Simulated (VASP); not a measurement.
# K3Sr (Fm-3m) in VASP: relaxation of volume and atoms at fixed shape with PBEsol

Aim: the relaxation of volume and atoms at fixed shape of K3Sr with PBEsol.

Everything below comes from runs of VASP 6.6.1. Logs are shortened: lines on timing, memory, paths and dates and some standing lists are left out, and cuts for length are marked.

## (1) The cell of the first run

The structure is cubic, space group Fm-3m (No. 225). Conventional cell: a = 10.332 Å, b = 10.332 Å, c = 10.332 Å, α = 90.00°, β = 90.00°, γ = 90.00°. Within 5.9 Å of K (site symmetry -43m) lie 10 K at 4.47 to 5.17 Å and 4 Sr at 4.47 Å. Within 5.9 Å of K (site symmetry m-3m) lie 8 K at 4.47 Å and 6 Sr at 5.17 Å. Sr (site symmetry m-3m) has 14 K at 4.47 to 5.17 Å within 5.9 Å.

## (2) Relaxation of volume and atoms at fixed shape, PBEsol

INCAR reads:

```
  PREC = Accurate
  ENCUT = 500
  EDIFF = 1E-7
  ISMEAR = 0
  SIGMA = 0.1
  LREAL = False
  LASPH = True
  NELM = 120
  ALGO = Normal
  ISIF = 8
  LWAVE = False
  LCHARG = False
  GGA = PS
  IBRION = 2
  NSW = 80
  EDIFFG = -0.02
  GGA_COMPAT = False
  NELMIN = 4
```

KPOINTS reads:

```
regular mesh
0
Gamma
  4 4 4
```

POSCAR reads:

```
K3Sr
1.0
    0.0000000000      5.1658560000      5.1658560000
    5.1658560000      0.0000000000      5.1658560000
    5.1658560000      5.1658560000      0.0000000000
K Sr
3 1
Direct
    0.2500000000      0.2500000000      0.2500000000
    0.7500000000      0.7500000000      0.7500000000
    0.5000000000      0.5000000000      0.5000000000
    0.0000000000      0.0000000000      0.0000000000
```

Potentials or basis: VASP PAW PBE potentials, release 64 (K_sv, Sr_sv).

Started as:

```bash
$ cat potpaw_PBE.64/K_sv/POTCAR potpaw_PBE.64/Sr_sv/POTCAR > POTCAR
$ mpirun -np 1 vasp_std > vasp.out
```

OUTCAR:

```text
PREC = Accurate
   ENCUT = 500
   EDIFF = 1E-7
   ISMEAR = 0
   LREAL = False
   LASPH = True
   NELM = 120
   ISIF = 8
   GGA = PS
   IBRION = 2
   NSW = 80
   EDIFFG = -0.02
   NELMIN = 4

 ion  position               nearest neighbor table
   1  0.250  0.250  0.250-
   2  0.750  0.750  0.750-
   3  0.500  0.500  0.500-
   4  0.000  0.000  0.000-

  LATTYP: Found a face centered cubic cell.
 ALAT       =    10.3317120000

  Lattice vectors:

 A1 = (   0.0000000000,   5.1658560000,   5.1658560000)
 A2 = (   5.1658560000,   0.0000000000,   5.1658560000)
 A3 = (   5.1658560000,   5.1658560000,   0.0000000000)

Analysis of symmetry for initial positions (statically):
=====================================================================
 Subroutine PRICEL returns:
 Original cell was already a primitive cell.

 Routine SETGRP: Setting up the symmetry group for a
 face centered cubic supercell.

 Subroutine GETGRP returns: Found 48 space group operations
 (whereof 48 operations were pure point group operations)
 out of a pool of 48 trial point group operations.

The static configuration has the point symmetry O_h .

Analysis of symmetry for dynamics (positions and initial velocities):
=====================================================================
 Subroutine PRICEL returns:
 Original cell was already a primitive cell.

 Routine SETGRP: Setting up the symmetry group for a
 face centered cubic supercell.

 Subroutine GETGRP returns: Found 48 space group operations
 (whereof 48 operations were pure point group operations)
 out of a pool of 48 trial point group operations.

The dynamic configuration has the point symmetry O_h .

 Subroutine INISYM returns: Found 48 space group operations
 (whereof 48 operations are pure point group operations),
 and found     1 'primitive' translations

----------------------------------------------------------------------------------------

                                     Primitive cell

  volume of cell :     275.7128

  direct lattice vectors                    reciprocal lattice vectors
     0.000000000  5.165856000  5.165856000    -0.096789380  0.096789380  0.096789380
[... 58 lines left out ...]
   dimension x,y,z NGX =    54 NGY =   54 NGZ =   54
   dimension x,y,z NGXF=   108 NGYF=  108 NGZF=  108
   ions per type =               3   1
   NGX,Y,Z   is equivalent  to a cutoff of  12.29, 12.29, 12.29 a.u.
   NGXF,Y,Z  is equivalent  to a cutoff of  24.58, 24.58, 24.58 a.u.
 SYSTEM =  unknown system
   PREC   = accura    normal or accurate (medium, high low for compatibility)
   ISTART =      0    job   : 0-new  1-cont  2-samecut
   ICHARG =      2    charge: 1-file 2-atom 10-const
   ISPIN  =      1    spin polarized calculation?
   LNONCOLLINEAR =      F non collinear calculations
   LSORBIT =      F    spin-orbit coupling
   LASPH  =      T    aspherical Exc in radial PAW
   ENCUT  =  500.0 eV  36.75 Ry    6.06 a.u.  13.32 13.32 13.32*2*pi/ulx,y,z
   NELM   =    120;   NELMIN=  4; NELMDL= -5     # of ELM steps
   EDIFF  = 0.1E-06   stopping-criterion for ELM
   LREAL  =      F    real-space projection
   EDIFFG = -.2E-01   stopping-criterion for IOM
   NSW    =     80    number of steps for IOM
   IBRION =      2    ionic relax: 0-MD 1-quasi-New 2-CG
   NFREE  =      1    steps in history (QN), initial steepest desc. (CG)
   ISIF   =      8    stress and relaxation
   ISYM   =      2    0-nonsym 1-usesym 2-fastsym
   POTIM  = 0.5000    time-step for ionic-motion
   TEBEG  =    0.0;   TEEND  =   0.0 temperature during run
   PSTRESS=    0.0 pullay stress
   NELECT =      37.0000    total number of electrons
   NUPDOWN=      -1.0000    fix difference up-down
   EMIN   =  10.00;   EMAX   =-10.00  energy-range for DOS
   EFERMI =   0.00;   METHOD = LEGACY
   ISMEAR =     0;   SIGMA  =   0.10  broadening in eV -4-tet -1-fermi 0-gaus
   EFERMI_NEDOS =   21; number of points for ismear=-14 and -15
   IALGO  =     38    algorithm
   IMIX   =      4    mixing-type and parameters
     AMIX     =   0.40;   BMIX     =  1.00
     AMIX_MAG =   1.60;   BMIX_MAG =  1.00
  volume/ion in A,a.u.               =      68.93       465.15
  Fermi-wavevector in a.u.,A,eV,Ry     =   0.838153  1.583879  9.558090  0.702500
  Thomas-Fermi vector in A             =   1.952160
   LORBIT       =      0    0 simple, 1 ext, 2 COOP (PROOUT), +10 PAW based schemes
   GGA     = PS    functional components
   LHFCALC =     F    Hartree Fock is set to
   AEXX    =    0.0000 exact exchange contribution
   IVDW    =     0    specifies the selected vdW correction
   LEPSILON=     F    determine dielectric tensor
   LRPA    =     F    only Hartree local field effects (RPA)
 conjugate gradient relaxation of ions
 non-spin polarized calculation
 Gauss-broadening in eV      SIGMA  =   0.10
  energy-cutoff  :      500.00
  volume of cell :      275.71
 maximum number of plane-waves:      7046
 NGX is ok and might be reduce to    54
   NGX = 27   NGY = 27   NGZ = 27

--------------------------------------- Ionic step        1  -------------------------------------------

 number of electron      37.0000001 magnetization

 Free energy of the ion-electron system (eV)
  ---------------------------------------------------
  ext. energy  EPLUGINS =         0.00000000
  ---------------------------------------------------
  free energy    TOTEN  =        -4.77872052 eV

  energy without entropy =       -4.75051091  energy(sigma->0) =       -4.76461572

------------------------ aborting loop because EDIFF is reached ----------------------------------------

  FORCE on cell =-STRESS in cart. coord.  units (eV):
  Direction    XX          YY          ZZ          XY          YZ          ZX
  --------------------------------------------------------------------------------------
  -------------------------------------------------------------------------------------
  Total       -0.3755791     -0.3755791     -0.3755791     -0.0000000      0.0000000     -0.0000000
  in kB       -2.1825044     -2.1825044     -2.1825044     -0.0000000      0.0000000     -0.0000000
  external PRESSURE =      -2.1825044 kB  Pullay stress =       0.0000000 kB
[... 63 lines left out ...]
--------------------------------------- Ionic step        3  -------------------------------------------

 number of electron      37.0000005 magnetization

 Free energy of the ion-electron system (eV)
  ---------------------------------------------------
  ext. energy  EPLUGINS =         0.00000000
  ---------------------------------------------------
  free energy    TOTEN  =        -4.78724856 eV

  energy without entropy =       -4.75852992  energy(sigma->0) =       -4.77288924

 E-fermi :   0.1837     XC(G=0):  -6.2245

 val. band max:        0.1674382438   @ k =   0.2500   0.0000   0.0000
 cond. band min:       0.2070121248   @ k =   0.5000   0.5000   0.0000
 fundamental gap:      0.0395738810
 Fermi energy:         0.1836966235

 k-point     1 :       0.0000    0.0000    0.0000
  band No.  band energies     occupation
      1     -37.3147      2.00000
      2     -31.4873      2.00000
      3     -31.3861      2.00000
      4     -31.3850      2.00000
      5     -19.2694      2.00000
      6     -19.2694      2.00000
[... 220 lines left out ...]
  FREE ENERGIE OF THE ION-ELECTRON SYSTEM (eV)
  ---------------------------------------------------
  free  energy   TOTEN  =        -4.7872485580 eV

  energy  without entropy=       -4.7585299212  energy(sigma->0) =       -4.77288924

 reached required accuracy - stopping structural energy minimisation
```

OSZICAR:

```text
N       E                     dE             d eps       ncg     rms          rms(c)
DAV:   1     0.276541683831E+03    0.27654E+03   -0.15578E+04   352   0.132E+03
DAV:   2     0.182927904594E+02   -0.25825E+03   -0.25646E+03   450   0.351E+02
DAV:   3    -0.361817757163E+01   -0.21911E+02   -0.21740E+02   570   0.785E+01
[... 33 lines left out ...]
DAV:   7    -0.478724968223E+01   -0.98102E-04   -0.29288E-04   534   0.993E-02    0.124E-02
DAV:   8    -0.478724876764E+01    0.91459E-06   -0.20999E-05   532   0.199E-02    0.297E-03
DAV:   9    -0.478724900104E+01   -0.23339E-06   -0.12081E-06   366   0.463E-03    0.191E-03
DAV:  10    -0.478724860438E+01    0.39666E-06   -0.26420E-07   384   0.257E-03    0.928E-04
DAV:  11    -0.478724855801E+01    0.46366E-07   -0.22029E-08   236   0.121E-03
   3 F= -.47872486E+01 E0= -.47728892E+01  d E =-.852804E-02
```

Wall time 3.5 min (1 thread of Intel Xeon 8481C, shared host); peak memory 0.44 GiB.

Results:

| Item | Value |
| --- | --- |
| Free energy | -4.7872 eV |
| Relaxed volume | 66.02 Å³/atom |
| Relaxed cell | a = 7.201 Å, b = 7.201 Å, c = 7.201 Å, α = 60.00°, β = 60.00°, γ = 60.00° |
| Space group after relaxing (to 0.1 Å) | Fm-3m (No. 225) |
| Energy gained by relaxing | 2.1 meV/atom |
| Ionic steps | 3 |
| Pressure after relaxing | 0.0 GPa |
| Band gap on the k mesh | zero (an odd number of electrons rules out a gap without spin polarisation) |

Step by step:
```
step  energy change (eV)  largest force (eV/Å)  pressure (GPa)  volume (Å³)
   1              0.0000                0.0000           -0.22       275.71
   2             -0.0044                0.0000           -0.16       271.98
   3             -0.0085                0.0000           -0.01       264.08
```

Final structure:
```
CELL_PARAMETERS angstrom
0.00000 5.09218 5.09218
5.09218 0.00000 5.09218
5.09218 5.09218 0.00000
ATOMIC_POSITIONS crystal
K 0.25000 0.25000 0.25000
K 0.75000 0.75000 0.75000
K 0.50000 0.50000 0.50000
Sr 0.00000 0.00000 0.00000
```

Caveat: the PAW data sets were made with another functional, which shifts forces and pressure a little.

The gap in the log of VASP goes by the Fermi energy; the results here count the filled bands.